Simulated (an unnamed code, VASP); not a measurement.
# Cross-check of Se between VASP and the unnamed code, part 2 of 2

Wanted: the spread between two codes on one cell, functional and k mesh.  The cell comes out of the VASP series on this material, whose earlier steps may have relaxed, scaled or displaced it; both programs get it as it stands.

VASP 6.6.1 and the unnamed code.

So far: Starting point; the unnamed code: band structure, HSE06.

## (3) VASP: band structure, HSE06

Level of this step: HSE06; plane waves and PAW (Se) (VASP).

The same cell, functional, mesh and smearing now go to VASP, with its own data sets and cutoff.

Lines of VASP's logs that name or quote its potential files are left out.

INCAR

```
SYSTEM = Se
PREC = Accurate
ENCUT = 400
EDIFF = 1E-06
NELM = 100
ISMEAR = 0
SIGMA = 0.02
LREAL = .FALSE.
ALGO = Normal
LHFCALC = .TRUE.
AEXX = 0.25
GGA = PE
HFSCREEN = 0.2
LASPH = .TRUE.
NBANDS = 15
PRECFOCK = Fast
LORBIT = 11
LWAVE = .FALSE.
LCHARG = .FALSE.
KPAR = 4
ISIF = 2
```

POSCAR

```
Se
1.0
    4.3551700620      0.0000000000      0.0000000000
   -2.1775850310      3.7716879110      0.0000000000
    0.0000000000      0.0000000000      4.9494500000
Se
3
Direct
    0.2329604053      0.0000000000      0.1666666670
    0.0000000000      0.2329604053      0.8333333330
    0.7670395947      0.7670395947      0.5000000000
```

KPOINTS

```
Automatic mesh
0
Gamma
4 4 4
0 0 0
```

KPOINTS_OPT

```
Line mode
8
Line-mode
Reciprocal
  0.00000000   0.00000000   0.00000000 GAMMA
  0.50000000   0.00000000   0.00000000 M

  0.50000000   0.00000000   0.00000000 M
  0.33333333   0.33333333   0.00000000 K

  0.33333333   0.33333333   0.00000000 K
  0.00000000   0.00000000   0.00000000 GAMMA

  0.00000000   0.00000000   0.00000000 GAMMA
  0.00000000   0.00000000   0.50000000 A

  0.00000000   0.00000000   0.50000000 A
  0.50000000   0.00000000   0.50000000 L

  0.50000000   0.00000000   0.50000000 L
  0.33333333   0.33333333   0.50000000 H

  0.33333333   0.33333333   0.50000000 H
  0.00000000   0.00000000   0.50000000 A

  0.50000000   0.00000000   0.50000000 L
  0.50000000   0.00000000   0.00000000 M

  0.33333333   0.33333333   0.00000000 K
  0.33333333   0.33333333   0.50000000 H
```

The projector-augmented-wave data sets are Se (PBE family, release 64).

Command:

```bash
$ mpirun -np 4 vasp_std
```

Numbers of over 12 decimals in the logs are rounded to 6 here.

Log:

```text
[banner, memory and clock lines left out]
running    4 mpi-ranks, on    1 nodes
 distrk:  each k-point on    1 cores,    4 groups
 distr:  one band on    1 cores,    1 groups

 POSCAR found type information on POSCAR Se
 POSCAR found :  1 types and       3 ions
 LDA part: xc-table for (Slater+PW92), standard interpolation
 found WAVECAR, reading the header
 POSCAR, INCAR and KPOINTS ok, starting setup
 FFT: planning ... GRIDC
 FFT: planning ... GRID_SOFT
 FFT: planning ... GRID
 reading WAVECAR
 the WAVECAR file was read successfully
 initial charge from wavefunction
 entering main loop
       N       E                     dE             d eps       ncg     rms          rms(c)
DAV:   1    -0.132394242208E+02   -0.13239E+02   -0.70867E-01   390   0.606E+00    0.198E+00
DAV:   2    -0.132498674078E+02   -0.10443E-01   -0.32693E-02   397   0.106E+00    0.128E+00
DAV:   3    -0.132474156062E+02    0.24518E-02   -0.25230E-03   509   0.298E-01    0.737E-01
DAV:   4    -0.132465699978E+02    0.84561E-03   -0.80327E-04   488   0.179E-01    0.390E-01
DAV:   5    -0.132463252346E+02    0.24476E-03   -0.19056E-04   474   0.906E-02    0.210E-01
DAV:   6    -0.132462516238E+02    0.73611E-04   -0.47362E-05   467   0.461E-02    0.115E-01
DAV:   7    -0.132462302232E+02    0.21401E-04   -0.14190E-05   467   0.255E-02    0.623E-02
DAV:   8    -0.132462246300E+02    0.55932E-05   -0.45172E-06   460   0.146E-02    0.336E-02
DAV:   9    -0.132462235425E+02    0.10875E-05   -0.13404E-06   265   0.830E-03    0.183E-02
DAV:  10    -0.132462235801E+02   -0.37647E-07   -0.55348E-07   272   0.571E-03
   1 F= -.13246224E+02 E0= -.13246224E+02  d E =-.965812E-26
 Start KPOINTS_OPT (optional k-point list driver)
k-point batch [1-13\72]
       N       E                     dE             ncg
DAV:   1     0.992986442531E+02   -0.37189E+04      390
DAV:   2    -0.979301495386E+03   -0.10786E+04      488
DAV:   3    -0.109541396443E+04   -0.11611E+03      460
DAV:   4    -0.109731401591E+04   -0.19001E+01      523
DAV:   5    -0.109732973088E+04   -0.15715E-01      495
DAV:   6    -0.109732985299E+04   -0.12211E-03      474
DAV:   7    -0.109732985447E+04   -0.14822E-05      409
DAV:   8    -0.109732985453E+04   -0.58396E-07      363
[...]
k-point batch [66-72\72]
       N       E                     dE             ncg
DAV:   1     0.261318979877E+04   -0.38438E+04      210
DAV:   2     0.205894926993E+04   -0.55424E+03      280
DAV:   3     0.200361980105E+04   -0.55329E+02      231
DAV:   4     0.200275372620E+04   -0.86607E+00      280
DAV:   5     0.200274579819E+04   -0.79280E-02      259
DAV:   6     0.200274573236E+04   -0.65828E-04      252
DAV:   7     0.200274573167E+04   -0.69292E-06      203
```

Hardware: 4 MPI ranks of Intel Xeon 6975P-C (Granite Rapids), shared host.

From OUTCAR (step 3):

```text
ion  position               nearest neighbor table
   1  0.233  0.000  0.167-   3 2.41   2 2.41
   2  0.000  0.233  0.833-   3 2.41   1 2.41
   3  0.767  0.767  0.500-   2 2.41   1 2.41

  LATTYP: Found a hexagonal cell.
 ALAT       =     4.3551700620
 C/A-ratio  =     1.1364538995

 Subroutine GETGRP returns: Found  6 space group operations
 (whereof  2 operations were pure point group operations)

The static configuration has the point symmetry C_2 .
 The point group associated with its full space group is D_3 .

 Found     13 irreducible k-points:

   k-points           NKPTS =     13   k-points in BZ     NKDIM =     64   number of bands    NBANDS=     15

   dimension x,y,z NGX =    28 NGY =   28 NGZ =   32
   dimension x,y,z NGXF=    56 NGYF=   56 NGZF=   64

   ENCUT  =  400.0 eV  29.40 Ry    5.42 a.u.   7.10  7.10  8.07*2*pi/ulx,y,z

   NELECT =      18.0000    total number of electrons

 k-points in reciprocal lattice and weights: Automatic mesh
   0.00000000  0.00000000  0.00000000       0.016
   0.25000000  0.00000000  0.00000000       0.094
   0.50000000  0.00000000  0.00000000       0.047
   0.25000000  0.25000000  0.00000000       0.094
   0.00000000  0.00000000  0.25000000       0.031
   0.25000000  0.00000000  0.25000000       0.094
   0.00000000  0.25000000  0.25000000       0.094
   0.50000000  0.00000000  0.25000000       0.094
   0.25000000  0.25000000  0.25000000       0.188
   0.00000000  0.00000000  0.50000000       0.016
   0.25000000  0.00000000  0.50000000       0.094
   0.50000000  0.00000000  0.50000000       0.047
   0.25000000  0.25000000  0.50000000       0.094

  exchange ACFDT corr.  =         0.00000000  see jH, gK, PRB 81, 115126

 average (electrostatic) potential at core
       1 -52.5834       2 -52.5834       3 -52.5834

 E-fermi :   2.3987

 k-point     1 :       0.0000    0.0000    0.0000
  band No.  band energies     occupation
    ...
      5      -1.7342      2.00000
      6      -1.7342      2.00000
      7      -0.0821      2.00000
      8      -0.0821      2.00000
      9       1.5691      2.00000
     10       4.8132      0.00000
     11       4.8132      0.00000
     12       5.0103      0.00000
     13       9.4354      0.00000
     14       9.6147      0.00000
    ...

 k-point     2 :       0.2500    0.0000    0.0000
  band No.  band energies     occupation
    ...
      5      -2.3774      2.00000
      6      -1.7326      2.00000
      7       0.0349      2.00000
      8       0.4984      2.00000
      9       1.2191      2.00000
     10       4.7461      0.00000
     11       4.8629      0.00000
     12       5.6413      0.00000
     13       8.9331      0.00000
     14       9.4617      0.00000
    ...

 k-point     3 :       0.5000    0.0000    0.0000
  band No.  band energies     occupation
    ...
      5      -2.7872      2.00000
      6      -1.6250      2.00000
      7      -0.9664      2.00000
      8       0.3939      2.00000
      9       1.0541      2.00000
     10       4.8008      0.00000
     11       5.1244      0.00000
     12       7.1545      0.00000
     13       8.1549      0.00000
     14      10.9494      0.00000
    ...

  Total       -0.4598045     -0.4598045     -0.7701182      0.0000000      0.0000000      0.0000000
  in kB       -9.0612064     -9.0612064    -15.1764492      0.0000000      0.0000000      0.0000000
  external PRESSURE =     -11.0996207 kB  Pullay stress =       0.0000000 kB

  energy-cutoff  :      400.00
  volume of cell :       81.30
      direct lattice vectors                 reciprocal lattice vectors
     4.355170062  0.000000000  0.000000000     0.229612159  0.132566642  0.000000000
    -2.177585031  3.771687911  0.000000000     0.000000000  0.265133283  0.000000000
     0.000000000  0.000000000  4.949450000     0.000000000  0.000000000  0.202042651

 POSITION                                       TOTAL-FORCE (eV/Angst)
 -----------------------------------------------------------------------------------
      1.01458      0.00000      0.82491        -0.658869     -0.000000     -0.000000
     -0.50729      0.87865      4.12454         0.329434     -0.570597      0.000000
      1.67029      2.89303      2.47472         0.329434      0.570597     -0.000000
 -----------------------------------------------------------------------------------
    total drift:                                0.000001      0.000001     -0.000000

  FREE ENERGIE OF THE ION-ELECTRON SYSTEM (eV)
  ---------------------------------------------------
  free  energy   TOTEN  =       -13.2462235801 eV

  energy  without entropy=      -13.2462235801  energy(sigma->0) =      -13.24622358

 total charge
# of ion       s       p       d       tot
------------------------------------------
    1        1.527   2.188   0.054   3.769
    2        1.527   2.188   0.054   3.769
    3        1.527   2.188   0.054   3.769
--------------------------------------------------
tot          4.580   6.564   0.162  11.307

[... 3 further parts left out ...]
```

The run ends at a pressure of -1.11 GPa, with forces up to 0.66 eV/Å.

## (4) Side by side

Known differences besides the PAW data sets themselves: exact exchange at q = 0 is treated differently, which shows on coarse meshes; VASP keeps PBE cores, the unnamed code makes them for the functional; the data sets hold 48 valence electrons in the unnamed code (default PAW (the set named soft_2) files) and 18 in VASP; the cutoff is 420 eV in the unnamed code and 400 eV in VASP; VASP takes a coarser grid for exact exchange (PRECFOCK = Fast). Total energies have different zeros and are not compared.

Compared:

```
                     quantity  unnamed  VASP  difference
               pressure (GPa)   -0.90  -1.11       +0.21
gap over the path points (eV)   1.712  1.724      -0.012
```

Forces (eV/Å; atoms numbered as in POSCAR):

| atom | unnamed code x, y, z | VASP x, y, z |
| --- | --- | --- |
| Se1 | -0.623, 0.000, 0.000 | -0.659, 0.000, 0.000 |
| Se2 | 0.311, -0.539, 0.000 | 0.329, -0.571, 0.000 |
| Se3 | 0.311, 0.539, 0.000 | 0.329, 0.571, 0.000 |

Levels at points of the path, from each program's valence-band top (eV; 4 filled, then empty):

```csv
k (reciprocal lattice),unnamed code,VASP
0.000 0.000 0.000,-4.00 -2.34 -2.34 -0.69 2.56 2.56 2.75,-3.99 -2.34 -2.34 -0.69 2.56 2.56 2.76
0.429 0.000 0.000,-3.97 -3.04 -1.86 -1.19 2.54 2.84 4.71,-3.95 -3.03 -1.86 -1.19 2.55 2.85 4.70
0.405 0.190 0.000,-3.54 -3.18 -2.38 -1.73 3.12 3.62 4.60,-3.53 -3.17 -2.37 -1.72 3.12 3.62 4.60
0.190 0.190 0.000,-3.73 -2.52 -1.93 -1.43 2.87 3.10 3.64,-3.72 -2.51 -1.92 -1.43 2.87 3.10 3.65
0.000 0.000 0.071,-3.88 -2.38 -2.25 -0.72 2.50 2.51 2.68,-3.87 -2.38 -2.24 -0.72 2.50 2.51 2.70
0.000 0.000 0.429,-3.59 -2.02 -1.66 -1.43 1.71 1.80 1.95,-3.58 -2.02 -1.65 -1.43 1.72 1.81 1.96
0.000 0.000 0.500,-3.62 -1.85 -1.85 -1.39 1.72 1.72 1.93,-3.61 -1.85 -1.85 -1.39 1.73 1.73 1.93
0.429 0.000 0.500,-4.55 -2.25 -1.61 -0.16 2.49 3.33 3.66,-4.54 -2.24 -1.61 -0.16 2.48 3.33 3.66
0.500 0.000 0.500,-4.59 -2.27 -1.63 0.00 2.46 3.40 3.67,-4.58 -2.26 -1.62 0.00 2.44 3.40 3.67
0.381 0.238 0.500,-5.35 -1.16 -0.81 -0.11 1.95 3.31 3.46,-5.33 -1.16 -0.80 -0.11 1.95 3.31 3.46
```

The forces differ by 21 meV/Å r.m.s., which is 5.5 % of the r.m.s. force of 0.38 eV/Å (both taken over all components). Among the levels compared (up to four filled and three empty ones at each point), filled levels agree within 19 meV and empty ones within 14 meV.

## (5) What moves the difference

The difference is large enough to ask for its cause, so further runs change the set-up of one program at a time, as the table lists.

```
                                    run  r.m.s. force difference (% of the r.m.s. force)
                               as above                                              5.5
     cores kept as stored, as VASP does                                              5.2
The unnamed code's larger PAW set (cutoff 580 eV)                                              4.9
```

Wall times of the further runs, in the table's order: the unnamed code 41 s and the unnamed code 2.9 min, on 4 threads of Intel Xeon at 2.60GHz (Ice Lake), shared host.

## (6) What came out

```
r.m.s. force difference (band structure, HSE06) : 5.5 % of the r.m.s. force
```

The r.m.s. force difference is 5.5 % of the r.m.s. force (band structure, HSE06), beyond the 3 % picked in this series as the mark of a large difference. For band structure, HSE06: no further run halves the r.m.s. force difference; only the unnamed code's side was varied. 1 further run on this material is not shown. How closely two codes agree says nothing of how well the functional describes the real material.

[Lines on the potential files, build, host, timing and source positions are cut from VASP's logs without a mark.]

[Logs are printed without paths, hosts, clocks, repeated set-up lines and the standing remarks that a program may print on its own settings, such as how far it seeks lower states.]

[Hosts, paths, dates, database ids (printed as entryN), source tags and the programs' standing remarks are cut or masked in the printed files.]
